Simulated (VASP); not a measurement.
# Si (Fd-3m) in VASP: a series of runs, part 2 of 2

VASP 6.6.1. The steps go on from the part before.

### Step 3. Single point, r2SCAN+rVV10

This run uses another cell than the first one, of 18.95 Å³/atom, 0.887 times its volume.

File POSCAR:

```
Si
1.0
    0.0000000000      2.6662876123      2.6662876123
    2.6662876123      0.0000000000      2.6662876123
    2.6662876123      2.6662876123      0.0000000000
Si
2
Direct
    0.5000000000      0.5000000000      0.5000000000
    0.7500000000      0.7500000000      0.7500000000
```

File INCAR.step1:

```
SYSTEM = Si
ALGO     = Normal         ! electronic algorithm
EDIFF    = 1E-4           ! SCF threshold, eV
ENCUT    = 520            ! plane-wave cutoff, eV
GGA      = PE             ! functional
ISMEAR   = -1             ! smearing method
LASPH    = .True.         ! aspherical terms in the spheres
LCHARG   = .False.        ! write CHGCAR
LREAL    = .False.        ! projectors in reciprocal space
LWAVE    = .True.         ! write WAVECAR
NBANDS   = 11             ! bands
NELM     = 100            ! most SCF steps
PREC     = Accurate       ! precision mode
SIGMA    = 0.05           ! smearing width, eV
```

File INCAR.step2:

```
SYSTEM = Si
ALGO     = Normal         ! electronic algorithm
BPARAM   = 11.95        
CPARAM   = 0.0093       
EDIFF    = 1E-6           ! SCF threshold, eV
ENCUT    = 520            ! plane-wave cutoff, eV
ISIF     = 2              ! what is computed and relaxed
ISMEAR   = -1             ! smearing method
ISTART   = 1            
IVDW_NL  = 2            
LASPH    = .True.         ! aspherical terms in the spheres
LCHARG   = .False.        ! write CHGCAR
LMIXTAU  = .True.       
LREAL    = .False.        ! projectors in reciprocal space
LUSE_VDW = .True.       
LWAVE    = .False.        ! write WAVECAR
METAGGA  = R2SCAN         ! meta-GGA
NBANDS   = 11             ! bands
NELM     = 100            ! most SCF steps
PREC     = Accurate       ! precision mode
SIGMA    = 0.05           ! smearing width, eV
```

File KPOINTS:

```
k-points
0
Gamma
  8 8 8
  0 0 0
```

Potentials or basis: VASP PAW PBE potentials, release 64 (Si).

Launch:

```bash
cat potpaw_PBE.64/Si/POTCAR > POTCAR
cp INCAR.step1 INCAR
mpirun -np 1 vasp_std > vasp.out
cp INCAR.step2 INCAR
mpirun -np 1 vasp_std > vasp.out
```

OUTCAR:

```text
SYSTEM = Si
   BPARAM = 11.95
   EDIFF = 1E-6
   ENCUT = 520
   ISIF = 2
   ISMEAR = -1
   ISTART = 1
   IVDW_NL = 2
   LASPH = .True.
   LREAL = .False.
   METAGGA = R2SCAN
   NELM = 100
   PREC = Accurate

 ion  position               nearest neighbor table
   1  0.500  0.500  0.500-   2 2.31   2 2.31   2 2.31   2 2.31
   2  0.750  0.750  0.750-   1 2.31   1 2.31   1 2.31   1 2.31

  LATTYP: Found a face centered cubic cell.
 ALAT       =     5.3325752246

  Lattice vectors:

 A1 = (   0.0000000000,   2.6662876123,   2.6662876123)
 A2 = (   2.6662876123,   0.0000000000,   2.6662876123)
 A3 = (   2.6662876123,   2.6662876123,   0.0000000000)

Analysis of symmetry for initial positions (statically):
=====================================================================
 Subroutine PRICEL returns:
 Original cell was already a primitive cell.

 Routine SETGRP: Setting up the symmetry group for a
 face centered cubic supercell.

 Subroutine GETGRP returns: Found 48 space group operations
 (whereof 24 operations were pure point group operations)
 out of a pool of 48 trial point group operations.

The static configuration has the point symmetry T_d .
 The point group associated with its full space group is O_h .

Analysis of symmetry for dynamics (positions and initial velocities):
=====================================================================
 Subroutine PRICEL returns:
 Original cell was already a primitive cell.

 Routine SETGRP: Setting up the symmetry group for a
 face centered cubic supercell.

 Subroutine GETGRP returns: Found 48 space group operations
 (whereof 24 operations were pure point group operations)
 out of a pool of 48 trial point group operations.

The dynamic configuration has the point symmetry T_d .
 The point group associated with its full space group is O_h .

 Subroutine INISYM returns: Found 48 space group operations
 (whereof 24 operations are pure point group operations),
 and found     1 'primitive' translations

----------------------------------------------------------------------------------------

                                     Primitive cell

  volume of cell :      37.9098

  direct lattice vectors                    reciprocal lattice vectors
     0.000000000  2.666287612  2.666287612    -0.187526656  0.187526656  0.187526656
     2.666287612  0.000000000  2.666287612     0.187526656 -0.187526656  0.187526656
     2.666287612  2.666287612  0.000000000     0.187526656  0.187526656 -0.187526656

  length of vectors
     3.770700103  3.770700103  3.770700103     0.324805696  0.324805696  0.324805696

  position of ions in fractional coordinates (direct lattice)
     0.500000000  0.500000000  0.500000000
     0.750000000  0.750000000  0.750000000

  ion indices of the primitive-cell ions
   primitive index   ion index
                 1           1
                 2           2

----------------------------------------------------------------------------------------

 KPOINTS: k-points

Automatic generation of k-mesh.
 Grid dimensions read from file:
 generate k-points for:    8    8    8

 Generating k-lattice:

  Cartesian coordinates                     Fractional coordinates (reciprocal lattice)
    -0.023440832  0.023440832  0.023440832     0.125000000  0.000000000  0.000000000
     0.023440832 -0.023440832  0.023440832     0.000000000  0.125000000  0.000000000
     0.023440832  0.023440832 -0.023440832     0.000000000  0.000000000  0.125000000

  Length of vectors
     0.040600712  0.040600712  0.040600712

  Shift w.r.t. Gamma in fractional coordinates (k-lattice)
     0.000000000  0.000000000  0.000000000

 Subroutine IBZKPT returns following result:
 ===========================================

 Found     29 irreducible k-points:

 Following reciprocal coordinates:
            Coordinates               Weight
  0.000000  0.000000  0.000000      1.000000
  0.125000  0.000000  0.000000      8.000000
  0.250000  0.000000  0.000000      8.000000
  0.375000  0.000000  0.000000      8.000000
  0.500000  0.000000  0.000000      4.000000
  0.125000  0.125000  0.000000      6.000000
[... 16 lines left out ...]
  0.500000  0.250000  0.125000     48.000000
 -0.375000  0.250000  0.125000     24.000000
 [... further k-points ...]
   k-points           NKPTS =     29   k-points in BZ     NKDIM =     29   number of bands    NBANDS=     11
   number of dos      NEDOS =    301   number of ions     NIONS =      2
   total plane-waves  NPLWV =  21952
   dimension x,y,z NGX =    28 NGY =   28 NGZ =   28
   dimension x,y,z NGXF=    56 NGYF=   56 NGZF=   56
   ions per type =               2
   NGX,Y,Z   is equivalent  to a cutoff of  12.34, 12.34, 12.34 a.u.
   NGXF,Y,Z  is equivalent  to a cutoff of  24.69, 24.69, 24.69 a.u.
 SYSTEM =  Si
   PREC   = accura    normal or accurate (medium, high low for compatibility)
   ISTART =      1    job   : 0-new  1-cont  2-samecut
   ICHARG =      0    charge: 1-file 2-atom 10-const
   ISPIN  =      1    spin polarized calculation?
   LNONCOLLINEAR =      F non collinear calculations
   LSORBIT =      F    spin-orbit coupling
   LASPH  =      T    aspherical Exc in radial PAW
   ENCUT  =  520.0 eV  38.22 Ry    6.18 a.u.   7.01  7.01  7.01*2*pi/ulx,y,z
   NELM   =    100;   NELMIN=  2; NELMDL=  0     # of ELM steps
   EDIFF  = 0.1E-05   stopping-criterion for ELM
   LREAL  =      F    real-space projection
   EDIFFG = 0.1E-04   stopping-criterion for IOM
   NSW    =      0    number of steps for IOM
   IBRION =     -1    ionic relax: 0-MD 1-quasi-New 2-CG
   NFREE  =      0    steps in history (QN), initial steepest desc. (CG)
   ISIF   =      2    stress and relaxation
   ISYM   =      2    0-nonsym 1-usesym 2-fastsym
   POTIM  = 0.5000    time-step for ionic-motion
   TEBEG  =    0.0;   TEEND  =   0.0 temperature during run
   PSTRESS=    0.0 pullay stress
   NELECT =       8.0000    total number of electrons
   NUPDOWN=      -1.0000    fix difference up-down
   EMIN   =  10.00;   EMAX   =-10.00  energy-range for DOS
   EFERMI =   0.00;   METHOD = LEGACY
   ISMEAR =    -1;   SIGMA  =   0.05  broadening in eV -4-tet -1-fermi 0-gaus
   EFERMI_NEDOS =   21; number of points for ismear=-14 and -15
   IALGO  =     38    algorithm
   IMIX   =      4    mixing-type and parameters
     AMIX     =   0.40;   BMIX     =  1.00
     AMIX_MAG =   1.60;   BMIX_MAG =  1.00
  volume/ion in A,a.u.               =      18.95       127.91
  Fermi-wavevector in a.u.,A,eV,Ry     =   0.974663  1.841846 12.925100  0.949968
  Thomas-Fermi vector in A             =   2.105141
   LORBIT       =      0    0 simple, 1 ext, 2 COOP (PROOUT), +10 PAW based schemes
   METAGGA = R2SCAN    functional components
   LHFCALC =     F    Hartree Fock is set to
   AEXX    =    0.0000 exact exchange contribution
   IVDW_NL    =     2    kernel type
   BPARAM     =11.9500
   IVDW    =     0    specifies the selected vdW correction
   LEPSILON=     F    determine dielectric tensor
   LRPA    =     F    only Hartree local field effects (RPA)
 non-spin polarized calculation
  energy-cutoff  :      520.00
  volume of cell :       37.91
 maximum number of plane-waves:      1036
   NGX = 13   NGY = 13   NGZ = 13

 number of electron       8.0000000 magnetization

 Free energy of the ion-electron system (eV)
  ---------------------------------------------------
  ext. energy  EPLUGINS =         0.00000000
  ---------------------------------------------------
  free energy    TOTEN  =       -17.36199800 eV

  energy without entropy =      -17.36198321  energy(sigma->0) =      -17.36199060

 E-fermi :   6.6342     XC(G=0): -10.1101

 val. band max:        6.3101524988   @ k =   0.0000   0.0000   0.0000
 cond. band min:       7.0015434120   @ k =   0.3750   0.3750   0.0000
 fundamental gap:      0.6913909131
 Fermi energy:         6.6342024743

 k-point     1 :       0.0000    0.0000    0.0000
  band No.  band energies     occupation
      1      -6.6267      2.00000
      2       6.3102      1.99694
      3       6.3102      1.99694
      4       6.3102      1.99694
      5       9.0828      0.00000
      6       9.0828      0.00000
      7       9.0828      0.00000
      8      10.9810      0.00000
      9      14.4528      0.00000
     10      14.4528      0.00000
     11      15.1917      0.00000
[... 309 lines left out ...]
 k-point    24 :      -0.3750    0.2500    0.1250
  band No.  band energies     occupation
      1      -3.4269      2.00000
      2      -0.9941      2.00000
      3       2.5495      2.00000
      4       3.9049      2.00000
      5       9.6509      0.00000
      6       9.8019      0.00000
      7      12.8036      0.00000
      8      14.0732      0.00000
      9      14.4835      0.00000
     10      17.7491      0.00000
     11      19.2037      0.00000

 [... further k-points ...]
[... 5 lines left out ...]
  --------------------------------------------------------------------------------------
  -------------------------------------------------------------------------------------
  Total        1.4532441      1.4532441      1.4532441     -0.0000000      0.0000000     -0.0000000
  in kB       61.4183555     61.4183555     61.4183555     -0.0000000      0.0000000     -0.0000000
  external PRESSURE =      61.4183555 kB  Pullay stress =       0.0000000 kB

 VOLUME and BASIS-vectors are now :
 -----------------------------------------------------------------------------
  energy-cutoff  :      520.00
  volume of cell :       37.91
      direct lattice vectors                 reciprocal lattice vectors
     0.000000000  2.666287612  2.666287612    -0.187526656  0.187526656  0.187526656
     2.666287612  0.000000000  2.666287612     0.187526656 -0.187526656  0.187526656
     2.666287612  2.666287612  0.000000000     0.187526656  0.187526656 -0.187526656

 POSITION                                       TOTAL-FORCE (eV/Angst)
 -----------------------------------------------------------------------------------
      2.66629      2.66629      2.66629        -0.000000     -0.000000      0.000000
      3.99943      3.99943      3.99943         0.000000      0.000000     -0.000000
 -----------------------------------------------------------------------------------
    total drift:                                0.000000      0.000000     -0.000000

  FREE ENERGIE OF THE ION-ELECTRON SYSTEM (eV)
  ---------------------------------------------------
  free  energy   TOTEN  =       -17.3619979967 eV

  energy  without entropy=      -17.3619832088  energy(sigma->0) =      -17.36199060
```

It took 2.5 min on 1 thread of AMD EPYC 7R13, shared host; peak memory 0.22 GiB.

Results:

```
Free energy            : -17.3620 eV
Pressure               : 6.1 GPa
Band gap on the k mesh : 0.69 eV, indirect (least direct gap 2.77 eV)
```

Caveat: the PAW data sets were made with another functional, which shifts forces and pressure a little. r2SCAN opens gaps a little over a GGA but as a rule still falls short of measured ones.

### Step 4. Single point, r2SCAN+rVV10

This run uses another cell than the first one, of 19.36 Å³/atom, 0.906 times its volume.

File POSCAR:

```
Si
1.0
    0.0000000000      2.6850649043      2.6850649043
    2.6850649043      0.0000000000      2.6850649043
    2.6850649043      2.6850649043      0.0000000000
Si
2
Direct
    0.5000000000      0.5000000000      0.5000000000
    0.7500000000      0.7500000000      0.7500000000
```

File INCAR.step1:

```
ALGO = Normal
EDIFF = 1E-4
ENCUT = 520
GGA = PE
ISMEAR = -1
LASPH = True
LCHARG = False
LREAL = False
LWAVE = True
NBANDS = 11
NELM = 80
PREC = Accurate
SIGMA = 0.05
```

File INCAR.step2:

```
ALGO = Normal
BPARAM = 11.95
CPARAM = 0.0093
EDIFF = 1E-6
ENCUT = 520
ISIF = 2
ISMEAR = -1
ISTART = 1
IVDW_NL = 2
LASPH = True
LCHARG = False
LMIXTAU = True
LREAL = False
LUSE_VDW = True
LWAVE = False
METAGGA = R2SCAN
NBANDS = 11
NELM = 80
PREC = Accurate
SIGMA = 0.05
```

File KPOINTS:

```
k-points
0
Gamma
  8 8 8
```

Launch:

```bash
cat potpaw_PBE.64/Si/POTCAR > POTCAR
cp INCAR.step1 INCAR
mpirun -np 1 vasp_std > vasp.out
cp INCAR.step2 INCAR
mpirun -np 1 vasp_std > vasp.out
```

It took 2.3 min on 1 thread of AMD EPYC 7R13, shared host; peak memory 0.22 GiB.

The run converged. Its results:

```
Free energy            : -17.3865 eV
Pressure               : 3.6 GPa
Band gap on the k mesh : 0.73 eV, indirect (least direct gap 2.76 eV)
```

Levels at points of the mesh, in eV from the valence-band top:
```tsv
k point	band 1	band 2	band 3	band 4	band 5	band 6	band 7	band 8	band 9
(0.00, 0.00, 0.00)	-12.78	0.00	0.00	0.00	2.76	2.76	2.76	4.40	8.13
(0.50, 0.00, 0.00)	-10.23	-7.45	-1.31	-1.31	2.00	3.55	3.55	8.33	11.24
(0.50, 0.50, 0.00)	-8.28	-8.28	-3.11	-3.11	0.82	0.82	11.19	11.19	11.72
```

Caveat: the PAW data sets were made with another functional, which shifts forces and pressure a little. r2SCAN opens gaps a little over a GGA but as a rule still falls short of measured ones.

### Step 5. Single point, r2SCAN+rVV10

This run uses another cell than the first one, of 19.76 Å³/atom, 0.925 times its volume.

File POSCAR:

```
Si
1.0
    0.0000000000      2.7035831784      2.7035831784
    2.7035831784      0.0000000000      2.7035831784
    2.7035831784      2.7035831784      0.0000000000
Si
2
Direct
    0.5000000000      0.5000000000      0.5000000000
    0.7500000000      0.7500000000      0.7500000000
```

File INCAR.step1:

```
PREC = Accurate
ENCUT = 520
ISMEAR = -1
SIGMA = 0.05
LREAL = False
LASPH = True
NELM = 60
NBANDS = 11
GGA = PE
ALGO = Normal
EDIFF = 1E-4
LWAVE = True
LCHARG = False
```

File INCAR.step2:

```
PREC = Accurate
ENCUT = 520
EDIFF = 1E-6
ISMEAR = -1
SIGMA = 0.05
LREAL = False
LASPH = True
NELM = 60
ALGO = Normal
ISIF = 2
LWAVE = False
LCHARG = False
METAGGA = R2SCAN
LMIXTAU = True
LUSE_VDW = True
IVDW_NL = 2
BPARAM = 11.95
CPARAM = 0.0093
NBANDS = 11
ISTART = 1
```

File KPOINTS:

```
Automatic mesh
0
Gamma
  8 8 8
```

Launch:

```bash
cat potpaw_PBE.64/Si/POTCAR > POTCAR
cp INCAR.step1 INCAR
mpirun -np 1 vasp_std > vasp.out
cp INCAR.step2 INCAR
mpirun -np 1 vasp_std > vasp.out
```

It took 2.4 min on 1 thread of AMD EPYC 7R13, shared host; peak memory 0.22 GiB.

It converged, with:

| Item | Value |
| --- | --- |
| Free energy | -17.3990 eV |
| Pressure | 1.4 GPa |
| Band gap on the k mesh | 0.76 eV, indirect (least direct gap 2.76 eV) |

Levels at points of the mesh, in eV from the valence-band top:
```csv
k point,band 1,band 2,band 3,band 4,band 5,band 6,band 7,band 8
"(0.00, 0.00, 0.00)",-12.63,0.00,0.00,0.00,2.76,2.76,2.76,4.14
"(0.50, 0.00, 0.00)",-10.14,-7.35,-1.29,-1.29,1.92,3.56,3.56,8.29
"(0.50, 0.50, 0.00)",-8.21,-8.21,-3.05,-3.05,0.86,0.86,11.00,11.00
```

Caveat: the PAW data sets were made with another functional, which shifts forces and pressure a little. r2SCAN opens gaps a little over a GGA but as a rule still falls short of measured ones.

### Step 6. Single point, r2SCAN+rVV10

This run uses another cell than the first one, of 20.16 Å³/atom, 0.943 times its volume.

File POSCAR:

```
Si
1.0
    0.0000000000      2.7218511865      2.7218511865
    2.7218511865      0.0000000000      2.7218511865
    2.7218511865      2.7218511865      0.0000000000
Si
2
Direct
    0.5000000000      0.5000000000      0.5000000000
    0.7500000000      0.7500000000      0.7500000000
```

File INCAR.step1:

```
ALGO = Normal
EDIFF = 1E-4
ENCUT = 520
GGA = PE
ISMEAR = -1
LASPH = T
LCHARG = F
LREAL = F
LWAVE = T
NBANDS = 11
NELM = 100
PREC = Accurate
SIGMA = 0.05
```

File INCAR.step2:

```
ALGO = Normal
BPARAM = 11.95
CPARAM = 0.0093
EDIFF = 1E-7
ENCUT = 520
ISIF = 2
ISMEAR = -1
ISTART = 1
IVDW_NL = 2
LASPH = T
LCHARG = F
LMIXTAU = T
LREAL = F
LUSE_VDW = T
LWAVE = F
METAGGA = R2SCAN
NBANDS = 11
NELM = 100
PREC = Accurate
SIGMA = 0.05
```

File KPOINTS:

```
k-points
0
Gamma
  8 8 8
```

Potentials or basis: VASP PAW PBE potentials, release 64 (Si).

Launch:

```bash
cat potpaw_PBE.64/Si/POTCAR > POTCAR
cp INCAR.step1 INCAR
mpirun -np 1 vasp_std > vasp.out
cp INCAR.step2 INCAR
mpirun -np 1 vasp_std > vasp.out
```

It took 3.1 min on 1 thread of AMD EPYC 7R13, shared host; peak memory 0.25 GiB.

It converged, with:

| Property | Result |
| --- | --- |
| Free energy | -17.4007 eV |
| Pressure | -0.7 GPa |
| Band gap on the k mesh | 0.79 eV, indirect (least direct gap 2.75 eV) |

Levels at points of the mesh, in eV from the valence-band top:
| k point | band 1 | band 2 | band 3 | band 4 | band 5 | band 6 | band 7 | band 8 |
| --- | --- | --- | --- | --- | --- | --- | --- | --- |
| (0.00, 0.00, 0.00) | -12.49 | 0.00 | 0.00 | 0.00 | 2.75 | 2.75 | 2.75 | 3.89 |
| (0.50, 0.00, 0.00) | -10.05 | -7.25 | -1.27 | -1.27 | 1.84 | 3.57 | 3.57 | 8.25 |
| (0.50, 0.50, 0.00) | -8.14 | -8.14 | -3.00 | -3.00 | 0.90 | 0.90 | 10.81 | 10.81 |

Caveat: the PAW data sets were made with another functional, which shifts forces and pressure a little. r2SCAN opens gaps a little over a GGA but as a rule still falls short of measured ones.

### Step 7. The runs side by side

| level | cell | gap on the mesh (eV) | pressure (GPa) |
| --- | --- | --- | --- |
| BLYP+D4 | a = 3.925 Å, angles 60.0°, 2 atoms | 0.93 | -5.0 |
| r2SCAN+rVV10 | a = 3.771 Å, angles 60.0°, 2 atoms | 0.69 | 6.1 |
| r2SCAN+rVV10 | a = 3.797 Å, angles 60.0°, 2 atoms | 0.73 | 3.6 |
| r2SCAN+rVV10 | a = 3.823 Å, angles 60.0°, 2 atoms | 0.76 | 1.4 |
| r2SCAN+rVV10 | a = 3.849 Å, angles 60.0°, 2 atoms | 0.79 | -0.7 |

Alike in all rows: task single point; potentials or basis VASP PAW PBE potentials, release 64 (Si); no spin polarisation; k mesh 8 × 8 × 8; cutoff (eV) 520; smearing fermi-dirac 0.05 eV.

Caveats: the PAW data sets were made with another functional, which shifts forces and pressure a little.

Absolute energies hang on the potentials; compare differences alone.
